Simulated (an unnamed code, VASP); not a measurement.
# TiO2 (Anatase) in two plane-wave programs

Wanted: the spread between two codes on one cell, functional and k mesh. The structure shown is the start of the unnamed-code relaxation below; VASP solves that cell, so the two are compared at the walk's first step.

Main program and level: unnamed code; plane waves, with VASP 6.6.1 beside it; PBEsol.

### 1. Set-up

The structure is tetragonal, space group I4_1/amd (No. 141). The conventional cell has a = 3.744 Å, b = 3.744 Å, c = 9.491 Å, α = 90.00°, β = 90.00°, γ = 90.00°. Nearest to O lie 3 Ti at 1.92 to 1.97 Å. Ti has 6 O at 1.92 to 1.97 Å nearest. Farther neighbours and most contacts between anions are not listed.

### 2. The unnamed code: relaxation, PBEsol

The unnamed code runs on its PAW soft_1 files.

The two programs are compared at the cell with which this relaxation starts, whose forces are those of its first step.

The input, input.yaml:

```yaml
crystal:
  lattice:
    - [-1.8722093257, 1.8722093257, 4.7457466405]
    - [1.8722093257, -1.8722093257, 4.7457466405]
    - [1.8722093257, 1.8722093257, -4.7457466405]
  atoms:
    - { symbol: O, position: [0.2074676723, 0.2074676723, 0.0] }
    - { symbol: O, position: [0.9574676723, 0.4574676723, 0.5] }
    - { symbol: O, position: [0.5425323277, 0.0425323277, 0.5] }
    - { symbol: O, position: [0.7925323277, 0.7925323277, 0.0] }
    - { symbol: Ti, position: [0.0, 0.0, 0.0] }
    - { symbol: Ti, position: [0.75, 0.25, 0.5] }
kpoints:
  mp_grid: { grid: [12, 12, 12] }
hamiltonian:
  xc: pbesol
  pseudopotentials: { kind: paw, paw: { folder: soft_1 }, xc_functional: pbe }
scf:
  occupations: { method: fixed }
output:
  forces: true
  stress: true
  eigenvalues: true
relax:
  adjacent_minimum: "off"
  f_tol: 0.001
  max_steps: 60
  cell: { stress_tol: 0.01, fix: [volume] }
```

Launch:

```sh
> dft run input.yaml --threads 8 --pin off --max-ram 16384MiB --backend cpu --events-out ev --progress --plain --runs-dir out
```

Numbers of over 12 decimals in the logs are rounded to 6 here.

What it wrote:

```text
basis.fft_grid_basis auto: the FFT boxes are laid along the combinations [[1, 0, 1], [0, 1, 1], [0, 0, 1]] of the cell's own vectors, 3.744, 3.744 and 5.434 Å long. The dense box has 27×27×40 points. Along the cell's own vectors, as sized, it would have 40×40×40, 2.19 times as many. Of the 16 symmetry operations that the crystal satisfies within crystal.symmetry.tolerance (time reversal apart; of a slab, those that k [...]
Engine: dft, aarch64-unknown-linux-gnu
Pseudopotentials: kind: paw
Pseudopotential: O, paw, valence charge 6, recommended cutoff 420 eV (normal), soft_1/O.paw
Pseudopotential: Ti, paw, valence charge 12, recommended cutoff 420 eV (normal), soft_1/Ti.paw
Functional definition: PBEsol
  exchange = pbesol_x
  correlation = pbesol_c
Crystal: 6 atoms, lattice volume = 66.539 Å³
Basis set: ecut = 420 eV, 1283 PW (Γ), FFT grids on a1+a3, a2+a3, a3, exchange–correlation on 54×54×80 points (8 copies of the dense FFT grid, shifted against one another)
Bands: 30, of which v1, the nominal top of the filled ones, is band 24 counted from 1 (23 counted from 0)
Symmetry: 16 space group operations
Space group: I41/amd (ITA 141), of the structure as read, at distance tolerance 4.1e-5 Å
k-points: 163 of 1728
Non-local potential: O, projectors of the file, l = 0: 2, l = 1: 2, l = 2: 1
Non-local potential: Ti, projectors of the file, l = 0: 3, l = 1: 2, l = 2: 3, l = 3: 1
PAW form: soft (Blöchl's): semilocal exchange-correlation on the pseudo side does not see the compensation charge
PAW frozen core: O, regenerated for the run's functional, and the local potential with it (the file was generated under x = pbe(κ = 0.804, μ = 0.219515), c = pbe(β = 0.066725))
PAW frozen core: Ti, regenerated for the run's functional, and the local potential with it (the file was generated under x = pbe(κ = 0.804, μ = 0.219515), c = pbe(β = 0.066725))
PAW one-centre angular grid: O, 110 points (default); XC on 64 Gauss nodes
PAW one-centre angular grid: Ti, 590 points (default); XC on 64 Gauss nodes
Initial density: superposition of atomic densities (chi_scale 0.1, normalization cell, long waves kept (reshape's long-wave potential 0.00 eV rms))
Initial wavefunctions: pseudopotential atomic-orbital guess
Functional: x = pbesol(κ = 0.804, μ = 0.123457), c = pbesol(β = 0.046)
SCF iter   1: F=—  HF=-7200.137210 eV  |F-HF|=—  |Δ(HF+E_count)|=         —  Δρ=5.70e-2  dr2=2.33e0  ethr=3.10e-3  ⟨swp⟩=3.7  Hψ=16029  notcnv=0  defer=299
preconditioner: auto → none  [insulator: Δε(μ)=2.271 eV  Ē_g=9.946 eV  n_scr=14 (ndim 8)  ℏωp=25.8 eV  f_vac=0.000  ε∞_Penn≈7.7]
SCF iter   2: F=—  HF=-7199.818136 eV  |F-HF|=—  |Δ(HF+E_count)|=   3.19e-1  Δρ=4.51e-2  dr2=9.31e-1  ethr=3.10e-3  ⟨swp⟩=2.0  Hψ=9425  notcnv=0  defer=276
SCF iter   3: F=—  HF=-7199.874043 eV  |F-HF|=—  |Δ(HF+E_count)|=   5.59e-2  Δρ=3.58e-2  dr2=9.27e-1  ethr=1.94e-3  ⟨swp⟩=2.3  Hψ=8020  notcnv=0  defer=413
SCF iter   4: F=—  HF=-7199.725210 eV  |F-HF|=—  |Δ(HF+E_count)|=   1.49e-1  Δρ=7.05e-3  dr2=1.75e-2  ethr=1.93e-3  ⟨swp⟩=2.0  Hψ=6900  notcnv=0  defer=273
SCF iter   5: F=—  HF=-7199.733618 eV  |F-HF|=—  |Δ(HF+E_count)|=   8.41e-3  Δρ=2.38e-3  dr2=3.05e-3  ethr=3.65e-5  ⟨swp⟩=2.5  Hψ=8691  notcnv=0  defer=612
SCF iter   6: F=—  HF=-7199.733227 eV  |F-HF|=—  |Δ(HF+E_count)|=   3.91e-4  Δρ=7.61e-4  dr2=3.91e-4  ethr=6.35e-6  ⟨swp⟩=2.9  Hψ=8722  notcnv=0  defer=648
SCF iter   7: F=—  HF=-7199.733157 eV  |F-HF|=—  |Δ(HF+E_count)|=   6.99e-5  Δρ=2.13e-4  dr2=3.01e-5  ethr=8.14e-7  ⟨swp⟩=2.0  Hψ=6863  notcnv=0  defer=629
SCF iter   8: F=—  HF=-7199.733091 eV  |F-HF|=—  |Δ(HF+E_count)|=   6.61e-5  Δρ=3.41e-5  dr2=7.78e-7  ethr=6.28e-8  ⟨swp⟩=2.1  Hψ=6271  notcnv=0  defer=266
SCF iter   9: F=-7199.733091 eV  HF=-7199.733091 eV  |F-HF|=8.94e-10  |Δ(HF+E_count)|=   1.06e-7  Δρ=1.33e-6  dr2=1.20e-9  ethr=2.08e-10  ⟨swp⟩=9.8  Hψ=21785  notcnv=0
SCF 1 converged in 9 iterations: F = -7199.733091 eV  dr2 = 1.20e-9
  greatest PAW one-centre occupation: 0.998 electrons in one spin orbital (limit 2), on the Ti atom at site 5 (counted from 0), in its partial waves of l = 0
relax step   1: F+E_penalty+E_count = -7199.73309074 eV  Δ(F+E_penalty+E_count) = +0.000e0 eV  max|allowed force component| = 1.181e-1 eV/Å  Δτ_max = 0.0000 Å  P = +4.685 GPa  Ω = 66.539 Å³  fix = [volume]  reactions: volume +4.685 GPa  (9 SCF iters, dr2 threshold 1.00e-7 eV, accepted)
[...]
relax step   5: F+E_penalty+E_count = -7199.73692851 eV  Δ(F+E_penalty+E_count) = -1.158e-4 eV  max|allowed force component| = 9.306e-4 eV/Å  Δτ_max = 0.0000 Å  P = +3.766 GPa  Ω = 66.539 Å³  fix = [volume]  reactions: volume +3.766 GPa  stress off target by 4.71e-2 GPa on what of the cell is left free  SCF on the basis re-selected at this cell (its energy is not comparable with the rows above)  (6 SCF iters)
[...]
relax step   6: F+E_penalty+E_count = -7199.73693423 eV  Δ(F+E_penalty+E_count) = -5.718e-6 eV  max|allowed force component| = 1.665e-5 eV/Å  Δτ_max = 0.0004 Å  P = +3.746 GPa  Ω = 66.539 Å³  energy of the carried Pulay correction = +1.269e-6 eV  fix = [volume]  reactions: volume +3.746 GPa  (5 SCF iters, dr2 threshold 5.55e-9 eV, accepted)
[...]
relax step   7: F+E_penalty+E_count = -7199.73691054 eV  Δ(F+E_penalty+E_count) = +2.369e-5 eV  max|allowed force component| = 2.462e-6 eV/Å  Δτ_max = 0.0000 Å  P = +3.746 GPa  Ω = 66.539 Å³  fix = [volume]  reactions: volume +3.746 GPa  stress off target by 3.45e-3 GPa on what of the cell is left free  SCF on the basis re-selected at this cell (its energy is not comparable with the rows above)  (6 SCF iters)
basis re-selected at this cell: Δ(F+E_penalty+E_count) = +2.369e-5 eV, ΔP = -0.000 GPa vs the last step (what re-selecting the basis moved, of the pressure what is left beyond the Pulay correction that the steps carried, after the strain that the cell walked since its last selection, with what the two solves' SCF thresholds leave and, on support functions, any second-order correction that the steps lacked; it is no m [...]
SCF converged after 6 iterations
Free energy (F): -7199.736911 eV
Harris-Foulkes:  -7199.736911 eV  (|F-HF|=9.09e-13)
Internal energy: -7199.736911 eV  (E = F + TS)
E sigma→0 (E₀):  -7199.736911 eV
Fermi energy:    7.470877 eV
--- Per-component energies (eV) ---
  E_band       = -446.988851
  E_kinetic    = 1232.955872
  E_local      = -3631.305875  (includes V_loc(G=0)·N_el)
  E_nonlocal   = 327.728222
  E_hartree    = 1396.091376
  E_xc         = -515.217817
  E_vxc        = -655.421516  (∫ρ·V_xc dr)
  E_paw        = -2657.899202  (= ΣΔE_a)
  E_vpaw       = -513.131253  (= ΣTr[D̂ρ^β])
  E_aug_tail   = 0.002953  (compensation charges beyond the density's cutoff)
  E_ewald      = -3352.512360
  E_core_change = 0.419921  (= ΣΔE_core)
  E_smearing   = -0.000000  (= −TS)
  E_closure    = -0.000000  (closes the sum)
  Σ components = -7199.736911   (vs F -7199.736911, Δ=0.00e0)
--- Forces (eV/Å), atoms counted from 1 ---
  atom   1  O      0.00000000    -0.00000000    -0.00000246
  atom   2  O     -0.00000000    -0.00000000    -0.00000246
  atom   3  O     -0.00000000    -0.00000000     0.00000246
  atom   4  O      0.00000000     0.00000000     0.00000246
  atom   5  Ti    -0.00000000     0.00000000    -0.00000000
  atom   6  Ti     0.00000000     0.00000000     0.00000000
  max |Σ_I F_I| component: 5.20e-18 eV/Å
--- Stress (GPa, compression-positive) ---
        3.748049      -0.000000       0.000000
       -0.000000       3.748049      -0.000000
        0.000000      -0.000000       3.742871
  P = ⅓ Tr σ = 3.7463 GPa (37.463 kbar)
--- Band table (eV; the first three rows and the last of 163) ---
  k-point 0: bands = [... 20 lower, 6.7127, 6.7127, 6.9470, 6.9470, 9.5575, 10.3656, 11.4982, 11.4982, ... 2 higher]
  k-point 1: bands = [... 20 lower, 6.5595, 6.5750, 6.6970, 7.0563, 9.8927, 10.4148, 11.1810, 11.3914, ... 2 higher]
  k-point 2: bands = [... 20 lower, 6.1103, 6.2817, 6.7913, 7.1746, 10.4693, 10.5653, 10.7606, 11.2036, ... 2 higher]
  k-point 162: bands = [... 20 lower, 6.1626, 6.1626, 7.3283, 7.3283, 9.9462, 9.9462, 11.3215, 11.3215, ... 2 higher]
--- Relaxed structure (5 steps of the walk, 5 accepted, 2 SCFs on fresh bases) ---
  F+E_penalty+E_count = -7199.73691054 eV   max|allowed force component| = 2.462e-6 eV/Å   (the final SCF, on the basis selected at the relaxed cell)
  cell:  # Å, volume = 66.5386 Å³
    - [-1.879710, 1.879710, 4.707946]
    - [1.879710, -1.879710, 4.707946]
    - [1.879710, 1.879710, -4.707946]
  atoms:
    - { symbol: O, position: [0.209320, 0.209320, 0] }
    - { symbol: O, position: [0.959320, 0.459320, 0.5] }
    - { symbol: O, position: [0.540680, 0.040680, 0.500000] }
    - { symbol: O, position: [0.790680, 0.790680, 0] }
    - { symbol: Ti, position: [0, 0, 0] }
    - { symbol: Ti, position: [0.75, 0.25, 0.500000] }
```

It took 32 s on 8 threads of Arm Neoverse N1, shared host; peak memory 0.63 GiB.

### 3. VASP: single point, PBEsol, start cell, pair 1

The same cell, functional and mesh now go to VASP, with its own data sets.

Lines of VASP's logs that name or quote its potential files are left out.

The input, INCAR:

```
SYSTEM = TiO2
PREC = Accurate
ENCUT = 520
EDIFF = 1E-06
NELM = 120
ISMEAR = 0
SIGMA = 0.01
LREAL = .FALSE.
ALGO = Normal
GGA = PS
NBANDS = 30
LASPH = .TRUE.
LORBIT = 11
LWAVE = .FALSE.
LCHARG = .FALSE.
ISIF = 2
GGA_COMPAT = .FALSE.
EFERMI = MIDGAP
KPAR = 2
```

The input, POSCAR:

```
TiO2
1.0
   -1.8722090000      1.8722090000      4.7457470000
    1.8722090000     -1.8722090000      4.7457470000
    1.8722090000      1.8722090000     -4.7457470000
O Ti
4 2
Direct
    0.2074676547      0.2074676547      0.0000000000
    0.9574676020      0.4574676020      0.5000000000
    0.5425322926      0.0425322926      0.5000000000
    0.7925322399      0.7925322399      0.0000000000
    0.0000000000      0.0000000000      0.0000000000
    0.7499999473      0.2499999473      0.5000000000
```

The input, KPOINTS:

```
Automatic mesh
0
Gamma
12 12 12
0 0 0
```

PAW data sets: O and Ti_sv (PBE family, release 64).

Launch:

```sh
> mpirun -np 2 vasp_std
```

What it wrote:

```text
[banner, memory and clock lines left out]
running    2 mpi-ranks, on    1 nodes
 distrk:  each k-point on    1 cores,    2 groups
 distr:  one band on    1 cores,    1 groups

 POSCAR found type information on POSCAR O Ti
 POSCAR found :  2 types and       6 ions
|                                                                             |
|               ----> ADVICE to this user running VASP <----                  |
|                                                                             |
|     You enforced a specific xc type in the INCAR file but a different       |
|     [... a line on the potential file left out ...]
|     I HOPE YOU KNOW WHAT YOU ARE DOING!                                     |
|                                                                             |

 LDA part: xc-table for (Slater+PW92), standard interpolation
 POSCAR, INCAR and KPOINTS ok, starting setup
 FFT: planning ... GRIDC
 FFT: planning ... GRID_SOFT
 FFT: planning ... GRID
 WAVECAR not read
 entering main loop
       N       E                     dE             d eps       ncg     rms          rms(c)
DAV:   1     0.671725527776E+03    0.67173E+03   -0.24711E+04  9780   0.187E+03
DAV:   2     0.389253130889E+02   -0.63280E+03   -0.59970E+03 10678   0.548E+02
DAV:   3    -0.671360463628E+02   -0.10606E+03   -0.10414E+03 14486   0.206E+02
DAV:   4    -0.720586180984E+02   -0.49226E+01   -0.49167E+01 13896   0.447E+01
DAV:   5    -0.722603850357E+02   -0.20177E+00   -0.20172E+00 13296   0.737E+00    0.332E+01
DAV:   6    -0.565131042067E+02    0.15747E+02   -0.94899E+01 12758   0.973E+01    0.115E+01
DAV:   7    -0.563308550997E+02    0.18225E+00   -0.13398E+01 12780   0.300E+01    0.897E+00
DAV:   8    -0.563481448302E+02   -0.17290E-01   -0.30862E+00 11684   0.183E+01    0.392E+00
DAV:   9    -0.561859119881E+02    0.16223E+00   -0.98410E-01 11850   0.982E+00    0.973E-01
DAV:  10    -0.561958075562E+02   -0.98956E-02   -0.10625E-01 11592   0.246E+00    0.541E-01
DAV:  11    -0.561904497636E+02    0.53578E-02   -0.29230E-02 11626   0.113E+00    0.875E-02
DAV:  12    -0.561906599137E+02   -0.21015E-03   -0.24077E-03 11006   0.537E-01    0.151E-01
DAV:  13    -0.561905120736E+02    0.14784E-03   -0.42483E-04 11702   0.218E-01    0.382E-02
DAV:  14    -0.561905099058E+02    0.21677E-05   -0.10486E-04 13538   0.965E-02    0.149E-02
DAV:  15    -0.561905097478E+02    0.15805E-06   -0.17632E-05 12852   0.424E-02    0.656E-03
DAV:  16    -0.561905096686E+02    0.79145E-07   -0.68140E-07  5718   0.835E-03
   1 F= -.56190510E+02 E0= -.56190510E+02  d E =0.000000E+00
```

Hardware: 2 MPI ranks of Intel Xeon Platinum 8375C at 2.90GHz (Ice Lake), shared host.

From OUTCAR (step 3):

```text
ion  position               nearest neighbor table
   1  0.207  0.207  0.000-   6 1.92   6 1.92   5 1.97
   2  0.957  0.457  0.500-   5 1.92   5 1.92   6 1.97
   3  0.543  0.043  0.500-   5 1.92   5 1.92   6 1.97
   4  0.793  0.793  0.000-   6 1.92   6 1.92   5 1.97
   5  0.000  0.000  0.000-   3 1.92   3 1.92   2 1.92   2 1.92   1 1.97   4 1.97
   6  0.750  0.250  0.500-   1 1.92   4 1.92   4 1.92   1 1.92   3 1.97   2 1.97

  LATTYP: Found a body centered tetragonal cell.
 ALAT       =     3.7444180000
 C/A-ratio  =     2.5348382579

 Subroutine GETGRP returns: Found 16 space group operations
 (whereof  8 operations were pure point group operations)

The static configuration has the point symmetry D_2d.
 The point group associated with its full space group is D_4h.

 Found    163 irreducible k-points:

   k-points           NKPTS =    163   k-points in BZ     NKDIM =    163   number of bands    NBANDS=     30

   dimension x,y,z NGX =    40 NGY =   40 NGZ =   40
   dimension x,y,z NGXF=    80 NGYF=   80 NGZF=   80

   ENCUT  =  520.0 eV  38.22 Ry    6.18 a.u.  10.10 10.10 10.10*2*pi/ulx,y,z

   NELECT =      48.0000    total number of electrons

 k-points in reciprocal lattice and weights: Automatic mesh
   0.00000000  0.00000000  0.00000000       0.001
   0.08333333  0.00000000 -0.00000000       0.005
   0.16666667 -0.00000000  0.00000000       0.005
   0.25000000 -0.00000000  0.00000000       0.005
   0.33333333 -0.00000000  0.00000000       0.005
   0.41666667  0.00000000 -0.00000000       0.005
   0.50000000 -0.00000000  0.00000000       0.002
   0.08333333  0.08333333  0.00000000       0.005
   0.16666667  0.08333333  0.00000000       0.009
[...]
-0.41666667 -0.41666667  0.41666667       0.001
   0.50000000  0.50000000  0.50000000       0.001

 average (electrostatic) potential at core
       1 -70.0896       2 -70.0896       3 -70.0896       4 -70.0896       5 -76.5771
       6 -76.5772

 E-fermi :   4.5622

 k-point     1 :       0.0000    0.0000    0.0000
  band No.  band energies     occupation
    ...
     20       2.7073      2.00000
     21       2.7366      2.00000
     22       2.7366      2.00000
     23       3.0071      2.00000
     24       3.0071      2.00000
     25       5.6281      0.00000
     26       6.4077      0.00000
     27       7.6526      0.00000
     28       7.6526      0.00000
     29       7.6675      0.00000
    ...

 k-point     2 :       0.0833    0.0000   -0.0000
  band No.  band energies     occupation
    ...
     20       2.5561      2.00000
     21       2.6976      2.00000
     22       2.7091      2.00000
     23       2.8879      2.00000
     24       3.0287      2.00000
     25       5.8109      0.00000
     26       6.4360      0.00000
     27       7.4202      0.00000
     28       7.5207      0.00000
     29       7.6218      0.00000
    ...

 k-point     3 :       0.1667   -0.0000    0.0000
  band No.  band energies     occupation
    ...
     20       2.1463      2.00000
     21       2.4509      2.00000
     22       2.7007      2.00000
     23       2.7717      2.00000
     24       3.0330      2.00000
     25       6.2269      0.00000
     26       6.5289      0.00000
     27       7.0833      0.00000
     28       7.3038      0.00000
     29       7.5769      0.00000
    ...

  Total        2.1893050      2.1893050      2.3118096      0.0000000      0.0000000      0.0000000
  in kB       52.7161418     52.7161418     55.6659231      0.0000000      0.0000000      0.0000000
  external PRESSURE =      53.6994022 kB  Pullay stress =       0.0000000 kB

  energy-cutoff  :      520.00
  volume of cell :       66.54
      direct lattice vectors                 reciprocal lattice vectors
    -1.872209000  1.872209000  4.745747000     0.000000000  0.267064201  0.105357492
     1.872209000 -1.872209000  4.745747000     0.267064201  0.000000000  0.105357492
     1.872209000  1.872209000 -4.745747000     0.267064201  0.267064201  0.000000000

 POSITION                                       TOTAL-FORCE (eV/Angst)
 -----------------------------------------------------------------------------------
      0.00000      0.00000      1.96918         0.000000     -0.000000      0.139943
      0.00000      1.87221      4.34205        -0.000000      0.000000      0.139943
     -0.00000      1.87221      0.40370        -0.000000      0.000000     -0.139943
      0.00000      0.00000      7.52231         0.000000     -0.000000     -0.139943
      0.00000      0.00000      0.00000        -0.000000     -0.000000     -0.000000
      0.00000      1.87221      2.37287         0.000000      0.000000     -0.000000
 -----------------------------------------------------------------------------------
    total drift:                               -0.000000     -0.000000      0.003156

  FREE ENERGIE OF THE ION-ELECTRON SYSTEM (eV)
  ---------------------------------------------------
  free  energy   TOTEN  =       -56.1905096686 eV

  energy  without entropy=      -56.1905096686  energy(sigma->0) =      -56.19050967

 total charge
# of ion       s       p       d       tot
------------------------------------------
    1        1.569   3.502   0.000   5.071
    2        1.569   3.502   0.000   5.071
    3        1.569   3.502   0.000   5.071
    4        1.569   3.502   0.000   5.071
    5        2.236   6.324   1.800  10.359
    6        2.236   6.324   1.800  10.359
--------------------------------------------------
tot         10.747  26.655   3.599  41.001

[... 3 further parts left out ...]
```

The run ends at a pressure of 5.37 GPa, with forces up to 0.14 eV/Å.

### 4. Comparison

Known differences besides the potentials themselves: fixed occupations in the unnamed code, narrow Gaussian smearing in VASP; the cutoff is 420 eV in the unnamed code and 520 eV in VASP; the unnamed code makes its cores anew for this functional, VASP keeps those of its PBE data sets. Total energies have different zeros and are not compared.

Forces (eV/Å; atoms numbered as in POSCAR):

```
atom       unnamed x, y, z          VASP x, y, z
  O1   0.000, 0.000, 0.118   0.000, 0.000, 0.140
  O2   0.000, 0.000, 0.118   0.000, 0.000, 0.140
  O3  0.000, 0.000, -0.118  0.000, 0.000, -0.140
  O4  0.000, 0.000, -0.118  0.000, 0.000, -0.140
 Ti5   0.000, 0.000, 0.000   0.000, 0.000, 0.000
 Ti6   0.000, 0.000, 0.000   0.000, 0.000, 0.000
```

The forces differ by 10 meV/Å r.m.s., which is 15.6 % of the r.m.s. force of 0.066 eV/Å (both taken over all components).

(Continued in part 2 of 2.)

[Lines on the potential files, build, host, timing and source positions are cut from VASP's logs without a mark.]

[Logs are printed without paths, hosts, clocks, repeated set-up lines and the standing remarks that a program may print on its own settings, such as how far it seeks lower states.]

[Hosts, paths, dates, database ids (printed as entryN), source tags and the programs' standing remarks are cut or masked in the printed files.]

[VASP runs that did not converge can be left out without a line of their own.]
